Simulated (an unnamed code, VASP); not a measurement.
# Cross-check of Ta (bcc) between VASP and the unnamed code

Aim: how closely do two programs agree when they are given the same cell, functional and k mesh? The cell is taken from a series of runs on this material, whose earlier steps may have relaxed, scaled, displaced or heated it; both programs get it as it stands.

Program: the unnamed code. Level of theory: plane waves, with VASP 6.6.1 beside it; HSE06. Results are calculated unless marked as measured.

**1. Set-up**

Symmetry: Im-3m, No. 229, cubic system. The conventional cell has a = 3.321 Å, b = 3.321 Å, c = 3.321 Å, α = 90.00°, β = 90.00°, γ = 90.00°. Nearest to Ta lie 8 Ta at 2.88 Å.

**2. VASP: single point, HSE06**

A single point takes one fixed geometry, so differences don't come from the geometry; what else differs is listed under the comparison.

Lines of VASP's logs that name or quote its potential files are left out.

The run reads the wave functions of an earlier VASP run, which isn't shown here.

Input file INCAR:

```
SYSTEM = Ta
PREC = Accurate
ENCUT = 400
EDIFF = 1E-06
NELM = 100
ISMEAR = -1
SIGMA = 0.05
LREAL = .FALSE.
ALGO = Normal
LHFCALC = .TRUE.
AEXX = 0.25
GGA = PE
HFSCREEN = 0.208
LASPH = .TRUE.
NBANDS = 11
PRECFOCK = Fast
LORBIT = 11
LWAVE = .FALSE.
LCHARG = .FALSE.
KPAR = 8
ISIF = 2
```

Input file POSCAR:

```
Ta
1.0
   -1.6603980540      1.6603980540      1.6603980540
    1.6603980540     -1.6603980540      1.6603980540
    1.6603980540      1.6603980540     -1.6603980540
Ta
1
Direct
    0.0000000000      0.0000000000      0.0000000000
```

Input file KPOINTS:

```
Automatic mesh
0
Gamma
9 9 9
0 0 0
```

The projector-augmented-wave data sets are Ta_pv (PBE family, release 64).

Launch:

```console
> mpirun -np 8 vasp_std
```

Numbers of over 12 decimals in the logs are rounded to 6 here.

Output:

```text
[banner, memory and clock lines left out]
running    8 mpi-ranks, on    1 nodes
 distrk:  each k-point on    1 cores,    8 groups
 distr:  one band on    1 cores,    1 groups

 POSCAR found type information on POSCAR Ta
 POSCAR found :  1 types and       1 ions
|                                                                             |
|           W    W    AA    RRRRR   N    N  II  N    N   GGGG   !!!           |
|           W    W   A  A   R    R  NN   N  II  NN   N  G    G  !!!           |
|           W    W  A    A  R    R  N N  N  II  N N  N  G       !!!           |
|           W WW W  AAAAAA  RRRRR   N  N N  II  N  N N  G  GGG   !            |
|           WW  WW  A    A  R   R   N   NN  II  N   NN  G    G                |
|           W    W  A    A  R    R  N    N  II  N    N   GGGG   !!!           |
|                                                                             |
|     For optimal performance we recommend to set                             |
|       NCORE = 2 up to number-of-cores-per-socket                            |
|     NCORE specifies how many cores store one orbital (NPAR=cpu/NCORE).      |
|     This setting can greatly improve the performance of VASP for DFT.       |
|     The default, NCORE=1 might be grossly inefficient on modern             |
|     multi-core architectures or massively parallel machines. Do your        |
|     Unfortunately you need to use the default for GW and RPA                |
|     calculations (for HF NCORE is supported but not extensively tested      |
|     yet).                                                                   |
|                                                                             |

 LDA part: xc-table for (Slater+PW92), standard interpolation
 found WAVECAR, reading the header
 POSCAR, INCAR and KPOINTS ok, starting setup
 FFT: planning ... GRIDC
 FFT: planning ... GRID_SOFT
 FFT: planning ... GRID
 reading WAVECAR
 the WAVECAR file was read successfully
 initial charge from wavefunction
 entering main loop
       N       E                     dE             d eps       ncg     rms          rms(c)
DAV:   1    -0.134947749602E+02   -0.13495E+02   -0.13976E-01   803   0.298E+00    0.116E+00
DAV:   2    -0.135023521077E+02   -0.75771E-02   -0.53039E-03   863   0.917E-01    0.685E-01
DAV:   3    -0.134993292145E+02    0.30229E-02   -0.23110E-03   863   0.545E-01    0.309E-01
DAV:   4    -0.134985771935E+02    0.75202E-03   -0.84152E-04   857   0.272E-01    0.131E-01
DAV:   5    -0.134984279088E+02    0.14928E-03   -0.19161E-04   890   0.115E-01    0.639E-02
DAV:   6    -0.134983969480E+02    0.30961E-04   -0.37961E-05   890   0.462E-02    0.394E-02
DAV:   7    -0.134983898344E+02    0.71136E-05   -0.70147E-06   893   0.186E-02    0.263E-02
DAV:   8    -0.134983885538E+02    0.12806E-05   -0.14140E-06   759   0.897E-03    0.175E-02
DAV:   9    -0.134983885219E+02    0.31955E-07   -0.34583E-07   508   0.520E-03
   1 F= -.13498389E+02 E0= -.13495106E+02  d E =-.656406E-02
```

Parts of OUTCAR (step 2):

```text
ion  position               nearest neighbor table
   1  0.000  0.000  0.000-

  LATTYP: Found a body centered cubic cell.
 ALAT       =     3.3207961080

 Subroutine GETGRP returns: Found 48 space group operations
 (whereof 48 operations were pure point group operations)

The static configuration has the point symmetry O_h .

 Found     35 irreducible k-points:

   k-points           NKPTS =     35   k-points in BZ     NKDIM =    729   number of bands    NBANDS=     11

   dimension x,y,z NGX =    20 NGY =   20 NGZ =   20
   dimension x,y,z NGXF=    40 NGYF=   40 NGZF=   40

   ENCUT  =  400.0 eV  29.40 Ry    5.42 a.u.   4.69  4.69  4.69*2*pi/ulx,y,z

   NELECT =      11.0000    total number of electrons

 k-points in reciprocal lattice and weights: Automatic mesh
   0.00000000  0.00000000  0.00000000       0.001
   0.11111111  0.00000000  0.00000000       0.016
   0.22222222  0.00000000  0.00000000       0.016
   0.33333333  0.00000000  0.00000000       0.016
   0.44444444  0.00000000  0.00000000       0.016
   0.11111111  0.11111111  0.00000000       0.033
   0.22222222  0.11111111 -0.00000000       0.066
   0.33333333  0.11111111 -0.00000000       0.066
   0.44444444  0.11111111 -0.00000000       0.033
[...]
-0.44444444 -0.44444444  0.33333333       0.011
  -0.44444444  0.44444444  0.44444444       0.008

  exchange ACFDT corr.  =         0.00000000  see jH, gK, PRB 81, 115126

 average (electrostatic) potential at core
       1 -31.9722

 E-fermi :   5.1266

 k-point     1 :       0.0000    0.0000    0.0000
  band No.  band energies     occupation
      1     -30.4057      2.00000
      2     -30.4057      2.00000
      3     -30.4057      2.00000
      4      -3.8151      2.00000
      5       6.3237      0.00000
      6       6.3237      0.00000
      7       6.3237      0.00000
      8       9.9072      0.00000
      9       9.9072      0.00000
    ...

 k-point     2 :       0.1111    0.0000    0.0000
  band No.  band energies     occupation
      1     -30.5654      2.00000
      2     -30.4527      2.00000
      3     -30.4062      2.00000
      4      -3.2254      2.00000
      5       5.8953      0.00000
      6       6.1204      0.00000
      7       6.8839      0.00000
      8       9.3836      0.00000
      9       9.8952      0.00000
    ...

 k-point     3 :       0.2222    0.0000    0.0000
  band No.  band energies     occupation
      1     -30.9537      2.00000
      2     -30.5698      2.00000
      3     -30.4073      2.00000
      4      -1.7140      2.00000
      5       4.9414      1.95193
      6       5.3169      0.04348
      7       8.4921      0.00000
      8       9.1550      0.00000
      9       9.9789      0.00000
     10      21.6039      0.00000
    ...

  Total       -0.1565968     -0.1565968     -0.1565968     -0.0000000     -0.0000000     -0.0000000
  in kB      -13.7024030    -13.7024030    -13.7024030     -0.0000000     -0.0000000     -0.0000000
  external PRESSURE =     -13.7024030 kB  Pullay stress =       0.0000000 kB

  energy-cutoff  :      400.00
  volume of cell :       18.31
      direct lattice vectors                 reciprocal lattice vectors
    -1.660398054  1.660398054  1.660398054     0.000000000  0.301132610  0.301132610
     1.660398054 -1.660398054  1.660398054     0.301132610  0.000000000  0.301132610
     1.660398054  1.660398054 -1.660398054     0.301132610  0.301132610  0.000000000

 POSITION                                       TOTAL-FORCE (eV/Angst)
 -----------------------------------------------------------------------------------
      0.00000      0.00000      0.00000         0.000000      0.000000      0.000000
 -----------------------------------------------------------------------------------
    total drift:                               -0.000029      0.000037     -0.000052

  FREE ENERGIE OF THE ION-ELECTRON SYSTEM (eV)
  ---------------------------------------------------
  free  energy   TOTEN  =       -13.4983885219 eV

  energy  without entropy=      -13.4918244662  energy(sigma->0) =      -13.49510649

 total charge
# of ion       s       p       d       tot
------------------------------------------
    1        0.368   6.209   2.270   8.847

[... 3 further parts left out ...]
```

This run has no spin polarisation. Its electron count is odd, so without a moment it is a metal by construction. The k-mesh is coarse for a metal.

**3. The unnamed code: single point, HSE06**

The unnamed code runs on its default PAW (the set named soft_2) files.

The same cell, functional, mesh and smearing now go to the unnamed code.

Input file input.yaml:

```yaml
crystal:
  lattice:
    - [-1.660398054, 1.660398054, 1.660398054]
    - [1.660398054, -1.660398054, 1.660398054]
    - [1.660398054, 1.660398054, -1.660398054]
  atoms:
    - { symbol: Ta, position: [0.0, 0.0, 0.0] }
basis:
  ecutwfc: 420
  xc_grid: 2
hamiltonian:
  xc: hse06
kpoints:
  mp_grid: { grid: [9, 9, 9] }
scf:
  occupations: { method: fermi_dirac, width: 0.05 }
  max_iter: 150
output:
  forces: true
  stress: true
checkpoint:
  write: "../hse06.run"
  compress: false
  write_wavefunctions: false
  write_every: 100000
```

Launch:

```console
> dft run input.yaml --threads 4 --pin off --max-ram 9420MiB --backend cpu --events-out ev --progress --plain --runs-dir out
```

Output:

```text
Warning: output.stress: scf.convergence.dr2_threshold = 1e-7 eV (the SCF's general default) is looser than the 1e-10 eV advised for a printed stress (1e-10 eV for each atom of the cell: 1). What an SCF threshold leaves in a stress goes as its square root, and in the free energy as the threshold itself, and one threshold admits the most on a small cell: [figures from the program's tests cut] Set scf.convergence.dr2_threshold to 1e-10 eV or tighter. The threshold is an SCF's pass mark: one that does not reach it within its budget of iterations ends unconverged, or closes short of it on a stop that the run arms, and scf.convergence.dr2_threshold's page says what that costs each kind of run
Warning: output.stress: scf.exx.energy_threshold = 1e-6 eV is looser than the 1e-8 eV advised for a stress under a hybrid functional (1e-8 eV for each atom of the cell: 1). Every SCF of the exchange loop can meet its threshold on dr2 while the loop round them stops early: no threshold on dr2 bounds what that leaves in the stress. Set scf.exx.energy_threshold to 1e-8 eV or tighter. The threshold is the loop's pass mark: a loop that does not reach it within its budget of cycles ends unconverged, and scf.exx.energy_threshold's page has the law
Engine: dft, aarch64-unknown-linux-gnu
Pseudopotentials: kind: paw
Pseudopotential: Ta, paw, valence charge 13, recommended cutoff 420 eV (normal), Ta.paw
Functional definition: HSE06
  parameter a = 0.25
  parameter omega = 0.11/bohr
  exchange = pbe_x - a*pbe_x_sr(omega) + a*exact_x_sr(omega)
  correlation = pbe_c
Crystal: 1 atoms, lattice volume = 18.310 Å³
Basis set: ecut = 420 eV, 369 PW (Γ), exchange–correlation on 40×40×40 points (8 copies of the dense FFT grid, shifted against one another)
Bands: 11, of which v1, the nominal top of the filled ones, is band 7 counted from 1 (6 counted from 0)
Symmetry: 48 space group operations
Space group: Im-3m (ITA 229), of the structure as read, at distance tolerance 2.6e-5 Å
k-points: 35 of 729
Non-local potential: Ta, projectors of the file, l = 0: 3, l = 1: 2, l = 2: 2, l = 3: 1
PAW form: soft (Blöchl's): semilocal exchange-correlation on the pseudo side does not see the compensation charge
PAW frozen core: Ta, regenerated for the run's functional, and the local potential with it (the file was generated under x = pbe(κ = 0.804, μ = 0.219515), c = pbe(β = 0.066725))
PAW one-centre angular grid: Ta, 590 points (default); XC on 64 Gauss nodes
Initial density: superposition of atomic densities (neutral atoms: chi_scale 0, normalization atom), corrected by the library's trained network
Initial wavefunctions: pseudopotential atomic-orbital guess
Functional: x = pbe(κ = 0.804, μ = 0.219515), c = pbe(β = 0.066725), warm-up for x = pbe(κ = 0.804, μ = 0.219515) + 0.25 (exact − pbe) at short range (hse, ω = 0.207870 Å⁻¹), c = pbe(β = 0.066725); HSE06 as pw.x's `hse` composes it (authors' and Libxc's form: `xc: wpbeh`)
SCF iter   1: F=—  HF=-9932.232454 eV  |F-HF|=—  |Δ(HF+E_count)|=         —  Δρ=5.22e-3  dr2=4.97e-3  ethr=1.77e-3  ⟨swp⟩=6.0  Hψ=1519  notcnv=0
preconditioner: auto → none  [metal: Δε(μ)=0.018 eV  Ē_g=8.237 eV  σ=0.050 eV  W_gap=0.09  n_scr=0 (ndim 8)  ℏωp=19.4 eV  f_vac=0.000  D(μ)=2.50/eV (n_scr^D=42)]
iter 2 solved again at ethr=1.06e-6 eV; its pass at ethr=3.82e-5 eV (dr2=1.37e-4 eV) is discarded
SCF iter   2: F=—  HF=-9932.230341 eV  |F-HF|=—  |Δ(HF+E_count)|=   2.11e-3  Δρ=1.32e-3  dr2=1.33e-4  ethr=1.06e-6  ⟨swp⟩=2.5  Hψ=1540  notcnv=0
SCF iter   3: F=—  HF=-9932.230351 eV  |F-HF|=—  |Δ(HF+E_count)|=   1.05e-5  Δρ=4.47e-4  dr2=8.40e-6  ethr=1.02e-6  ⟨swp⟩=3.0  Hψ=766  notcnv=0
SCF iter   4: F=—  HF=-9932.230361 eV  |F-HF|=—  |Δ(HF+E_count)|=   9.98e-6  Δρ=2.18e-5  dr2=7.08e-8  ethr=6.46e-8  ⟨swp⟩=2.9  Hψ=664  notcnv=0
SCF iter   5: F=—  HF=-9932.230361 eV  |F-HF|=—  |Δ(HF+E_count)|=  4.71e-10  Δρ=4.21e-6  dr2=1.63e-9  ethr=5.44e-10  ⟨swp⟩=3.0  Hψ=815  notcnv=0
SCF iter   6: F=-9932.230361 eV  HF=-9932.230361 eV  |F-HF|=7.28e-12  |Δ(HF+E_count)|=  7.28e-10  Δρ=3.40e-7  dr2=1.15e-11  ethr=1.26e-11  ⟨swp⟩=3.0  Hψ=781  notcnv=0
SCF 1 converged in 6 iterations: F = -9932.230361 eV  dr2 = 1.15e-11
  greatest PAW one-centre occupation: 0.998 electrons in one spin orbital (limit 2), on the Ta atom at site 0 (counted from 0), in its partial waves of l = 0
Initial density: handed on by an earlier stage of this run
Initial wavefunctions: those handed on with the density
Functional: x = pbe(κ = 0.804, μ = 0.219515) + 0.25 (exact − pbe) at short range (hse, ω = 0.207870 Å⁻¹), c = pbe(β = 0.066725); HSE06 as pw.x's `hse` composes it (authors' and Libxc's form: `xc: wpbeh`)
Exchange kernel: α = 0.2500, screened, ω = 0.2079 Å⁻¹, Wigner–Seitz truncation, v(0) = 1046.8675 eV·Å³, q-mesh 9×9×9, nearest image of the exchange supercell L = 25.88 Å, pair-density grid 12×12×12, without the augmentation charges, whose exchange is taken in its separable form by FFT convolution over the k-point mesh (sized by the pseudopotential files, 16×16×16 at the most), smooth part of the exact exchange by density-matrix convolution
Frozen-core exchange: fock
iter 1 solved again at ethr=1.46e-4 eV; its pass at ethr=1.00e-1 eV (dr2=1.89e-2 eV) is discarded
SCF iter   1: F=—  HF=-9932.731194 eV  |F-HF|=—  |Δ(HF+E_count)|=         —  Δρ=9.52e-3  dr2=2.15e-2  ethr=1.46e-4  ⟨swp⟩=3.1  Hψ=1612  notcnv=0
preconditioner: auto → none  [insulator: Δε(μ)=0.178 eV  Ē_g=9.331 eV  σ=0.050 eV  W_gap=0.64  n_scr=0 (ndim 8)  ℏωp=19.4 eV  f_vac=0.000  D(μ)=0.85/eV (n_scr^D=12)]
SCF iter   2: F=—  HF=-9932.721917 eV  |F-HF|=—  |Δ(HF+E_count)|=   9.28e-3  Δρ=2.78e-3  dr2=4.22e-3  ethr=1.46e-4  ⟨swp⟩=2.9  Hψ=840  notcnv=0
SCF iter   3: F=—  HF=-9932.734149 eV  |F-HF|=—  |Δ(HF+E_count)|=   1.22e-2  Δρ=2.32e-3  dr2=1.07e-3  ethr=8.92e-6  ⟨swp⟩=3.1  Hψ=814  notcnv=0
SCF iter   4: F=—  HF=-9932.733865 eV  |F-HF|=—  |Δ(HF+E_count)|=   2.84e-4  Δρ=6.05e-4  dr2=6.85e-5  ethr=5.70e-6  ⟨swp⟩=2.9  Hψ=728  notcnv=0
SCF iter   5: F=-9932.734101 eV  HF=-9932.734105 eV  |F-HF|=3.57e-6  |Δ(HF+E_count)|=   2.40e-4  Δρ=2.39e-4  dr2=8.99e-6  ethr=2.30e-7  ⟨swp⟩=3.2  Hψ=780  notcnv=0
SCF 2 stopped early in 5 iterations: F = -9932.734101 eV  dr2 = 8.99e-6
  greatest PAW one-centre occupation: 0.997 electrons in one spin orbital (limit 2), on the Ta atom at site 0 (counted from 0), in its partial waves of l = 0
hybrid outer 1: dexx = +1.448e-2 eV, tail = 2.43e-5 eV
Exchange kernel: α = 0.2500, screened, ω = 0.2079 Å⁻¹, Wigner–Seitz truncation, v(0) = 1046.8675 eV·Å³, q-mesh 9×9×9, nearest image of the exchange supercell L = 25.88 Å, pair-density grid 12×12×12, without the augmentation charges, whose exchange is taken in its separable form by FFT convolution over the k-point mesh (sized by the pseudopotential files, 16×16×16 at the most), smooth part of the exact exchange by density-matrix convolution
Frozen-core exchange: fock
SCF iter   1: F=—  HF=-9932.733955 eV  |F-HF|=—  |Δ(HF+E_count)|=         —  Δρ=9.33e-5  dr2=9.39e-7  ethr=9.37e-7  ⟨swp⟩=4.1  Hψ=945  notcnv=0
preconditioner: auto → none  [insulator: Δε(μ)=0.258 eV  Ē_g=9.307 eV  σ=0.050 eV  W_gap=0.75  n_scr=0 (ndim 8)  ℏωp=19.4 eV  f_vac=0.000  D(μ)=0.67/eV (n_scr^D=0)]
SCF iter   2: F=—  HF=-9932.733955 eV  |F-HF|=—  |Δ(HF+E_count)|=   4.39e-7  Δρ=2.63e-5  dr2=7.91e-8  ethr=6.93e-9  ⟨swp⟩=3.0  Hψ=825  notcnv=0
SCF iter   3: F=-9932.733955 eV  HF=-9932.733955 eV  |F-HF|=3.24e-9  |Δ(HF+E_count)|=   2.16e-7  Δρ=6.03e-6  dr2=6.08e-9  ethr=2.94e-10  ⟨swp⟩=3.9  Hψ=946  notcnv=0  defer=2
SCF 3 converged in 3 iterations: F = -9932.733955 eV  dr2 = 6.08e-9
  Residual-converged pass: ⟨swp⟩=2.8  Hψ=659  notcnv=0  max |occ|·‖R‖ = 2.4e-6 eV (tolerance 2.4e-6 eV)  dr2=6.07e-9  dr2_onsite=2.79e-11  max |Δocc| = 1.4e-11
hybrid outer 2: dexx = +2.951e-7 eV, tail = 1.57e-8 eV, Δε = 3.12e-3 eV (about 1.30e-4 eV left of the loop's levels)
hybrid SCF converged: 2 outer / 8 inner (+6 warm-up), last move |dexx| = 2.95e-7 eV, tail = 1.57e-8 eV
Stability not checked: this state was not tested for a lower state beside it, because the functional holds exact exchange (a hybrid, or Hartree-Fock), whose exchange loop this test does not read (fock_operator; see scf.lower_state_search)
Free energy (F): -9932.733955 eV
Frozen-core exchange: fock
Harris-Foulkes:  -9932.733955 eV  (|F-HF|=3.24e-9)
Internal energy: -9932.727480 eV  (E = F + TS)
E sigma→0 (E₀):  -9932.730717 eV
Entropy (-TS):   -0.006475 eV (-6.475 meV/atom)
Fermi energy:    18.128638 eV
--- Per-component energies (eV) ---
  E_band       = -133.259005
  E_kinetic    = 363.604266
  E_local      = -550.572696  (includes V_loc(G=0)·N_el)
  E_nonlocal   = 16.359804
  E_hartree    = 189.124596
  E_xc         = -174.068230
  E_vxc        = -161.777139  (∫ρ·V_xc dr)
  E_exx        = -35.707554  (= α·E_x^exact, valence–valence)
  E_paw        = -8404.666419  (= ΣΔE_a)
  E_vpaw       = -107.705935  (= ΣTr[D̂ρ^β])
  E_aug_tail   = 0.000134  (compensation charges beyond the density's cutoff)
  E_ewald      = -1333.448395
  E_core_change = -3.352986  (= ΣΔE_core)
  E_smearing   = -0.006475  (= −TS)
  E_closure    = -0.000000  (closes the sum)
  Σ components = -9932.733955   (vs F -9932.733955, Δ=0.00e0)
--- Forces (eV/Å), atoms counted from 1 ---
  atom   1  Ta     0.00000000     0.00000000    -0.00000000
  max |Σ_I F_I| component: 1.54e-32 eV/Å
--- Stress (GPa, compression-positive) ---
       -0.143231       0.000000      -0.000000
        0.000000      -0.143231      -0.000000
       -0.000000      -0.000000      -0.143231
  P = ⅓ Tr σ = -0.1432 GPa (-1.432 kbar)
--- Band table (eV; the first three rows and the last of 35) ---
  k-point 0: bands = ["-52.7432", "-17.2240", "-17.2240", "-17.2240", "9.1885", "19.3460", "19.3460", "19.3460", "22.9347"]
  k-point 1: bands = ["-52.7283", "-17.3861", "-17.2719", "-17.2245", "9.7765", "18.9155", "19.1400", "19.9069", "22.4041"]
  k-point 2: bands = ["-52.6904", "-17.7809", "-17.3908", "-17.2256", "11.2851", "17.9583", "18.3275", "21.5163", "22.1783"]
  k-point 34: bands = ["-52.5274", "-18.0896", "-18.0584", "-18.0584", "14.0552", "14.1006", "24.2635", "24.2635", "25.4399"]
  guard bands above this table: 2 of the run's 11 bands. The solve was not asked for them (output.publish_guard_bands: true or output.eigenvalues: true publishes all)
```

The job ended after 45 s (4 threads of Arm Neoverse V2, overloaded host; peak memory 1.2 GiB).

In the SCF lines HF is the Harris–Foulkes energy and dr2 the Hartree energy of the density residual, in eV; the loop may stop once dr2 is under the threshold and the program's other checks hold. Hψ counts applications of the Hamiltonian.

The run ends at a pressure of -0.14 GPa.

**4. Side by side**

Known differences besides the potentials themselves: exact exchange at q = 0 is treated differently, which shows on coarse meshes; VASP keeps PBE cores, the unnamed code makes them for the functional; the data sets hold 13 valence electrons in the unnamed code (on its default PAW (the set named soft_2) files) and 11 in VASP; the cutoff is 420 eV in the unnamed code and 400 eV in VASP; VASP takes a coarser grid for exact exchange (PRECFOCK = Fast). Total energies have different zeros and are not compared.

The two programs side by side:

```csv
quantity,unnamed code,VASP,difference
pressure (GPa),-0.14,-1.37,+1.23
```

**5. Outcome**

```
difference in pressure (single point, HSE06) : 1.2 GPa
```

What this shows: The difference in pressure is 1.2 GPa (single point, HSE06), beyond the 1 GPa picked in this series as the mark of a large difference. The data sets hold unlike numbers of valence electrons (13 in the unnamed code and 11 in VASP), so part of the differences may come from the potentials. What causes the difference of the single point, HSE06 pair stays open here. Such differences can come from data sets, numerical settings and the points named under the comparisons, not from the functional's error against experiment.

[Lines on the potential files, build, host, timing and source positions are cut from VASP's logs without a mark.]

[Logs are printed without paths, hosts, clocks, repeated set-up lines and the standing remarks that a program may print on its own settings, such as how far it seeks lower states.]

[Hosts, paths, dates, database ids (printed as entryN), source tags and the programs' standing remarks are cut or masked in the printed files.]

[VASP runs that did not converge can be left out without a line of their own.]
